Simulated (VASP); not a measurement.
# GePbO3 (Pm-3m) in VASP: notebook

The runs below take GePbO3 through single point, with PBEsol, LDA, PBEsol+D3(BJ).

Everything below comes from runs of VASP 6.6.1. Logs are shortened: lines on timing, memory, paths and dates and some standing lists are left out, and cuts for length are marked.

## 1. The cell of the first run

Symmetry: Pm-3m, No. 221, cubic system. The conventional cell has a = 3.842 Å, b = 3.842 Å, c = 3.842 Å, α = 90.00°, β = 90.00°, γ = 90.00°. Ge (site symmetry m-3m) has 6 O at 1.92 Å within 2.5 Å. Pb (site symmetry m-3m) has 12 O at 2.72 Å and 8 Ge at 3.33 Å within 3.6 Å. O (site symmetry 4/mmm) has 2 Ge at 1.92 Å within 2.5 Å.

## 2. Single point, PBEsol

The input, INCAR:

```
PREC     = Accurate       # precision mode
ENCUT    = 520            # plane-wave cutoff, eV
EDIFF    = 1E-6           # SCF threshold, eV
ISMEAR   = -1             # smearing method
SIGMA    = 0.1            # smearing width, eV
LREAL    = F              # projectors in reciprocal space
LASPH    = T              # aspherical terms in the spheres
NELM     = 60             # most SCF steps
ALGO     = Normal         # electronic algorithm
ISIF     = 2              # what is computed and relaxed
LWAVE    = F              # write WAVECAR
LCHARG   = F              # write CHGCAR
GGA      = PS             # functional
NBANDS   = 31             # bands
```

The input, KPOINTS:

```
regular mesh
0
Gamma
  6 6 6
```

The input, POSCAR:

```
GePbO3
1.0
    3.8422479152      0.0000000000      0.0000000000
    0.0000000000      3.8422479152      0.0000000000
    0.0000000000      0.0000000000      3.8422479152
Ge Pb O
1 1 3
Direct
    0.5000000000      0.5000000000      0.5000000000
    0.0000000000      0.0000000000      0.0000000000
    0.0000000000      0.5000000000      0.5000000000
    0.5000000000      0.5000000000      0.0000000000
    0.5000000000      0.0000000000      0.5000000000
```

Potentials or basis: VASP PAW PBE potentials, release 64 (Ge_d, Pb_d, O).

Command:

```console
$ cat potpaw_PBE.64/Ge_d/POTCAR potpaw_PBE.64/Pb_d/POTCAR potpaw_PBE.64/O/POTCAR > POTCAR
$ mpirun -np 1 vasp_std > vasp.out
```

OUTCAR:

```text
PREC = Accurate
   ENCUT = 520
   EDIFF = 1E-6
   ISMEAR = -1
   LREAL = F
   LASPH = T
   NELM = 60
   ISIF = 2
   GGA = PS

 ion  position               nearest neighbor table
   1  0.500  0.500  0.500-   3 1.92   4 1.92   5 1.92   4 1.92   5 1.92   3 1.92   2 3.33   2 3.33
                             2 3.33   2 3.33   2 3.33   2 3.33   2 3.33   2 3.33
   2  0.000  0.000  0.000-   3 2.72   4 2.72   5 2.72   3 2.72   5 2.72   3 2.72   4 2.72   3 2.72
                             4 2.72   5 2.72   5 2.72   4 2.72   1 3.33   1 3.33   1 3.33   1 3.33
   3  0.000  0.500  0.500-   1 1.92   1 1.92   2 2.72   2 2.72   2 2.72   2 2.72
   4  0.500  0.500  0.000-   1 1.92   1 1.92   2 2.72   2 2.72   2 2.72   2 2.72
   5  0.500  0.000  0.500-   1 1.92   1 1.92   2 2.72   2 2.72   2 2.72   2 2.72

  LATTYP: Found a simple cubic cell.
 ALAT       =     3.8422479152

  Lattice vectors:

 A1 = (   3.8422479152,   0.0000000000,   0.0000000000)
 A2 = (   0.0000000000,   3.8422479152,   0.0000000000)
 A3 = (   0.0000000000,   0.0000000000,   3.8422479152)

Analysis of symmetry for initial positions (statically):
=====================================================================
 Subroutine PRICEL returns:
 Original cell was already a primitive cell.

 Routine SETGRP: Setting up the symmetry group for a
 simple cubic supercell.

 Subroutine GETGRP returns: Found 48 space group operations
 (whereof 48 operations were pure point group operations)
 out of a pool of 48 trial point group operations.

The static configuration has the point symmetry O_h .

Analysis of symmetry for dynamics (positions and initial velocities):
=====================================================================
 Subroutine PRICEL returns:
 Original cell was already a primitive cell.

 Routine SETGRP: Setting up the symmetry group for a
 simple cubic supercell.

 Subroutine GETGRP returns: Found 48 space group operations
 (whereof 48 operations were pure point group operations)
 out of a pool of 48 trial point group operations.

The dynamic configuration has the point symmetry O_h .

 Subroutine INISYM returns: Found 48 space group operations
 (whereof 48 operations are pure point group operations),
 and found     1 'primitive' translations

----------------------------------------------------------------------------------------

                                     Primitive cell

  volume of cell :      56.7226

  direct lattice vectors                    reciprocal lattice vectors
     3.842247915  0.000000000  0.000000000     0.260264309  0.000000000  0.000000000
     0.000000000  3.842247915  0.000000000     0.000000000  0.260264309  0.000000000
     0.000000000  0.000000000  3.842247915     0.000000000  0.000000000  0.260264309

  length of vectors
     3.842247915  3.842247915  3.842247915     0.260264309  0.260264309  0.260264309

  position of ions in fractional coordinates (direct lattice)
     0.500000000  0.500000000  0.500000000
     0.000000000  0.000000000  0.000000000
     0.000000000  0.500000000  0.500000000
     0.500000000  0.500000000  0.000000000
     0.500000000  0.000000000  0.500000000

  ion indices of the primitive-cell ions
   primitive index   ion index
                 1           1
                 2           2
                 3           3
                 4           4
                 5           5

----------------------------------------------------------------------------------------

 KPOINTS: regular mesh

Automatic generation of k-mesh.
 Grid dimensions read from file:
 generate k-points for:    6    6    6

 Generating k-lattice:

  Cartesian coordinates                     Fractional coordinates (reciprocal lattice)
     0.043377385  0.000000000  0.000000000     0.166666667  0.000000000  0.000000000
     0.000000000  0.043377385  0.000000000     0.000000000  0.166666667  0.000000000
     0.000000000  0.000000000  0.043377385     0.000000000  0.000000000  0.166666667

  Length of vectors
     0.043377385  0.043377385  0.043377385

  Shift w.r.t. Gamma in fractional coordinates (k-lattice)
     0.000000000  0.000000000  0.000000000

 Subroutine IBZKPT returns following result:
 ===========================================

 Found     20 irreducible k-points:

 Following reciprocal coordinates:
            Coordinates               Weight
  0.000000  0.000000  0.000000      1.000000
  0.166667  0.000000  0.000000      6.000000
  0.333333  0.000000  0.000000      6.000000
  0.500000  0.000000  0.000000      3.000000
  0.166667  0.166667  0.000000     12.000000
  0.333333  0.166667  0.000000     24.000000
[... 12 lines left out ...]
  0.500000  0.500000  0.333333      6.000000
  0.500000  0.500000  0.500000      1.000000
   k-points           NKPTS =     20   k-points in BZ     NKDIM =     20   number of bands    NBANDS=     31
   number of dos      NEDOS =    301   number of ions     NIONS =      5
   total plane-waves  NPLWV =  27000
   dimension x,y,z NGX =    30 NGY =   30 NGZ =   30
   dimension x,y,z NGXF=    60 NGYF=   60 NGZF=   60
   ions per type =               1   1   3
   NGX,Y,Z   is equivalent  to a cutoff of  12.98, 12.98, 12.98 a.u.
   NGXF,Y,Z  is equivalent  to a cutoff of  25.96, 25.96, 25.96 a.u.
 SYSTEM =  unknown system
   PREC   = accura    normal or accurate (medium, high low for compatibility)
   ISTART =      0    job   : 0-new  1-cont  2-samecut
   ICHARG =      2    charge: 1-file 2-atom 10-const
   ISPIN  =      1    spin polarized calculation?
   LNONCOLLINEAR =      F non collinear calculations
   LSORBIT =      F    spin-orbit coupling
   LASPH  =      T    aspherical Exc in radial PAW
   ENCUT  =  520.0 eV  38.22 Ry    6.18 a.u.   7.14  7.14  7.14*2*pi/ulx,y,z
   NELM   =     60;   NELMIN=  2; NELMDL= -5     # of ELM steps
   EDIFF  = 0.1E-05   stopping-criterion for ELM
   LREAL  =      F    real-space projection
   EDIFFG = 0.1E-04   stopping-criterion for IOM
   NSW    =      0    number of steps for IOM
   IBRION =     -1    ionic relax: 0-MD 1-quasi-New 2-CG
   NFREE  =      0    steps in history (QN), initial steepest desc. (CG)
   ISIF   =      2    stress and relaxation
   ISYM   =      2    0-nonsym 1-usesym 2-fastsym
   POTIM  = 0.5000    time-step for ionic-motion
   TEBEG  =    0.0;   TEEND  =   0.0 temperature during run
   PSTRESS=    0.0 pullay stress
   NELECT =      46.0000    total number of electrons
   NUPDOWN=      -1.0000    fix difference up-down
   EMIN   =  10.00;   EMAX   =-10.00  energy-range for DOS
   EFERMI =   0.00;   METHOD = LEGACY
   ISMEAR =    -1;   SIGMA  =   0.10  broadening in eV -4-tet -1-fermi 0-gaus
   EFERMI_NEDOS =   21; number of points for ismear=-14 and -15
   IALGO  =     38    algorithm
   IMIX   =      4    mixing-type and parameters
     AMIX     =   0.40;   BMIX     =  1.00
     AMIX_MAG =   1.60;   BMIX_MAG =  1.00
  volume/ion in A,a.u.               =      11.34        76.56
  Fermi-wavevector in a.u.,A,eV,Ry     =   1.526659  2.884967 31.710934  2.330688
  Thomas-Fermi vector in A             =   2.634662
   LORBIT       =      0    0 simple, 1 ext, 2 COOP (PROOUT), +10 PAW based schemes
   GGA     = PS    functional components
   LHFCALC =     F    Hartree Fock is set to
   AEXX    =    0.0000 exact exchange contribution
   IVDW    =     0    specifies the selected vdW correction
   LEPSILON=     F    determine dielectric tensor
   LRPA    =     F    only Hartree local field effects (RPA)
 non-spin polarized calculation
  energy-cutoff  :      520.00
  volume of cell :       56.72
 maximum number of plane-waves:      1568
 NGX is ok and might be reduce to    30
   NGX = 15   NGY = 15   NGZ = 15

 number of electron      46.0000018 magnetization

 Free energy of the ion-electron system (eV)
  ---------------------------------------------------
  ext. energy  EPLUGINS =         0.00000000
  ---------------------------------------------------
  free energy    TOTEN  =       -31.59692358 eV

  energy without entropy =      -31.59266413  energy(sigma->0) =      -31.59479385

 E-fermi :   7.0657     XC(G=0): -12.3545

 val. band max:        6.8557276430   @ k =   0.5000   0.0000   0.0000
 cond. band min:       7.7425776625   @ k =   0.1667   0.0000   0.0000
 fundamental gap:      0.8868500194
 Fermi energy:         7.0656849582

 k-point     1 :       0.0000    0.0000    0.0000
  band No.  band energies     occupation
      1     -17.6882      2.00000
      2     -17.6882      2.00000
      3     -17.4162      2.00000
      4     -17.4162      2.00000
      5     -17.4162      2.00000
      6     -12.9452      2.00000
[... 23 lines left out ...]
     30      19.1514      0.00000
     31      19.1514      0.00000

 k-point     2 :       0.1667    0.0000    0.0000
  band No.  band energies     occupation
      1     -17.6877      2.00000
      2     -17.6663      2.00000
      3     -17.4178      2.00000
      4     -17.4178      2.00000
      5     -17.4160      2.00000
      6     -12.7885      2.00000
[... 23 lines left out ...]
     30      19.2378      0.00000
     31      19.2407      0.00000

 k-point     3 :       0.3333    0.0000    0.0000
  band No.  band energies     occupation
      1     -17.6869      2.00000
      2     -17.6223      2.00000
      3     -17.4211      2.00000
      4     -17.4211      2.00000
      5     -17.4158      2.00000
      6     -12.3509      2.00000
[... 23 lines left out ...]
     30      19.2405      0.00000
     31      19.2407      0.00000

 k-point     4 :       0.5000    0.0000    0.0000
  band No.  band energies     occupation
      1     -17.6864      2.00000
      2     -17.6003      2.00000
      3     -17.4228      2.00000
      4     -17.4228      2.00000
      5     -17.4157      2.00000
      6     -11.9440      2.00000
[... 23 lines left out ...]
     30      19.2138      0.00000
     31      19.2837      0.00000

 k-point     5 :       0.1667    0.1667    0.0000
  band No.  band energies     occupation
      1     -17.6768      2.00000
      2     -17.6544      2.00000
      3     -17.4196      2.00000
      4     -17.4178      2.00000
      5     -17.4176      2.00000
      6     -12.6388      2.00000
[... 23 lines left out ...]
     30      19.0998      0.00000
     31      19.1679      0.00000
[... 406 lines left out ...]
     30      17.1652      0.00000
     31      21.9042      0.00000

 k-point    18 :       0.5000    0.3333    0.3333
  band No.  band energies     occupation
      1     -17.5822      2.00000
      2     -17.5574      2.00000
      3     -17.4286      2.00000
      4     -17.4282      2.00000
      5     -17.4264      2.00000
      6     -11.2052      2.00000
[... 23 lines left out ...]
     30      16.8472      0.00000
     31      22.4816      0.00000

 k-point    19 :       0.5000    0.5000    0.3333
  band No.  band energies     occupation
      1     -17.5700      2.00000
      2     -17.5442      2.00000
      3     -17.4302      2.00000
      4     -17.4282      2.00000
      5     -17.4282      2.00000
      6     -10.9350      2.00000
[... 23 lines left out ...]
     30      16.4027      0.00000
     31      23.2590      0.00000

 k-point    20 :       0.5000    0.5000    0.5000
  band No.  band energies     occupation
      1     -17.5441      2.00000
      2     -17.5441      2.00000
      3     -17.4300      2.00000
      4     -17.4300      2.00000
      5     -17.4300      2.00000
      6     -10.8862      2.00000
[... 23 lines left out ...]
     30      15.9296      0.00000
     31      23.4874      0.00000

------------------------ aborting loop because EDIFF is reached ----------------------------------------

  FORCE on cell =-STRESS in cart. coord.  units (eV):
  Direction    XX          YY          ZZ          XY          YZ          ZX
  --------------------------------------------------------------------------------------
  -------------------------------------------------------------------------------------
  Total        0.0057296      0.0057296      0.0057296     -0.0000000      0.0000000     -0.0000000
  in kB        0.1618368      0.1618368      0.1618368     -0.0000000      0.0000000     -0.0000000
  external PRESSURE =       0.1618368 kB  Pullay stress =       0.0000000 kB

 VOLUME and BASIS-vectors are now :
 -----------------------------------------------------------------------------
  energy-cutoff  :      520.00
  volume of cell :       56.72
      direct lattice vectors                 reciprocal lattice vectors
     3.842247915  0.000000000  0.000000000     0.260264309  0.000000000  0.000000000
     0.000000000  3.842247915  0.000000000     0.000000000  0.260264309  0.000000000
     0.000000000  0.000000000  3.842247915     0.000000000  0.000000000  0.260264309

 POSITION                                       TOTAL-FORCE (eV/Angst)
 -----------------------------------------------------------------------------------
      1.92112      1.92112      1.92112         0.000000      0.000000      0.000000
      0.00000      0.00000      0.00000         0.000000      0.000000      0.000000
      0.00000      1.92112      1.92112         0.000000      0.000000      0.000000
      1.92112      1.92112      0.00000         0.000000      0.000000      0.000000
      1.92112      0.00000      1.92112         0.000000      0.000000      0.000000
 -----------------------------------------------------------------------------------
    total drift:                                0.000000      0.000000     -0.000000

  FREE ENERGIE OF THE ION-ELECTRON SYSTEM (eV)
  ---------------------------------------------------
  free  energy   TOTEN  =       -31.5969235810 eV

  energy  without entropy=      -31.5926641287  energy(sigma->0) =      -31.59479385
```

Wall time 29 s (1 thread of Intel Xeon 8481C, shared host); peak memory 0.19 GiB.

Results:

| Quantity | Value |
| --- | --- |
| Free energy | -31.5969 eV |
| Pressure | 0.0 GPa |
| Band gap on the k mesh | zero (bands 23 and 24 overlap by 0.38 eV) |

Caveat: the PAW data sets were made with another functional, which shifts forces and pressure a little; spin-orbit coupling is left out, which moves the levels of the heavy elements.

## 3. Single point, LDA

This run uses another cell than the first one, of 11.00 Å³/atom.

The input, INCAR:

```
SYSTEM = GePbO3
PREC = Accurate
ENCUT = 520
EDIFF = 1E-6
ISMEAR = -1
SIGMA = 0.1
LREAL = .FALSE.
LASPH = .TRUE.
NELM = 80
ALGO = Normal
ISIF = 2
LWAVE = .FALSE.
LCHARG = .FALSE.
NBANDS = 31
```

The input, KPOINTS:

```
regular mesh
0
G
  6 6 6
  0 0 0
```

POSCAR: that of step 2 with these lines changed.

```diff
@@ -2,5 +2,5 @@
 1.0
-    3.8422479152      0.0000000000      0.0000000000
-    0.0000000000      3.8422479152      0.0000000000
-    0.0000000000      0.0000000000      3.8422479152
+    3.8035066319      0.0000000000      0.0000000000
+    0.0000000000      3.8035066319      0.0000000000
+    0.0000000000      0.0000000000      3.8035066319
 Ge Pb O
```

Potentials or basis: VASP PAW LDA potentials, release 64 (Ge_d, Pb_d, O).

Command:

```console
$ cat potpaw_LDA.64/Ge_d/POTCAR potpaw_LDA.64/Pb_d/POTCAR potpaw_LDA.64/O/POTCAR > POTCAR
$ mpirun -np 1 vasp_std > vasp.out
```

Run time: 26 s. Hardware: 1 thread of Intel Xeon 8481C, shared host; peak memory 0.16 GiB.

It converged, with:

```yaml
Free_energy: -33.7594 eV
Pressure: 0.9 GPa
Band_gap_on_the_k_mesh: zero (bands 23 and 24 overlap by 0.17 eV)
```

Levels at points of the mesh, in eV from the Fermi level:
```tsv
k point	band 20	band 21	band 22	band 23	band 24	band 25	band 26	band 27
(0.00, 0.00, 0.00)	-2.17	-2.01	-2.01	-2.01	-0.37	8.23	8.23	8.23
(0.50, 0.00, 0.00)	-2.22	-1.70	-1.70	-0.20	2.87	4.12	6.68	6.68
(0.50, 0.50, 0.00)	-2.43	-2.34	-0.68	-0.61	5.15	5.44	5.44	6.73
(0.50, 0.50, 0.50)	-2.31	-0.68	-0.68	-0.68	6.67	6.67	6.67	7.21
```

Caveat: spin-orbit coupling is left out, which moves the levels of the heavy elements.

(Continued in part 2 of 2.)

The gap in the log of VASP goes by the Fermi energy; the results here count the filled bands.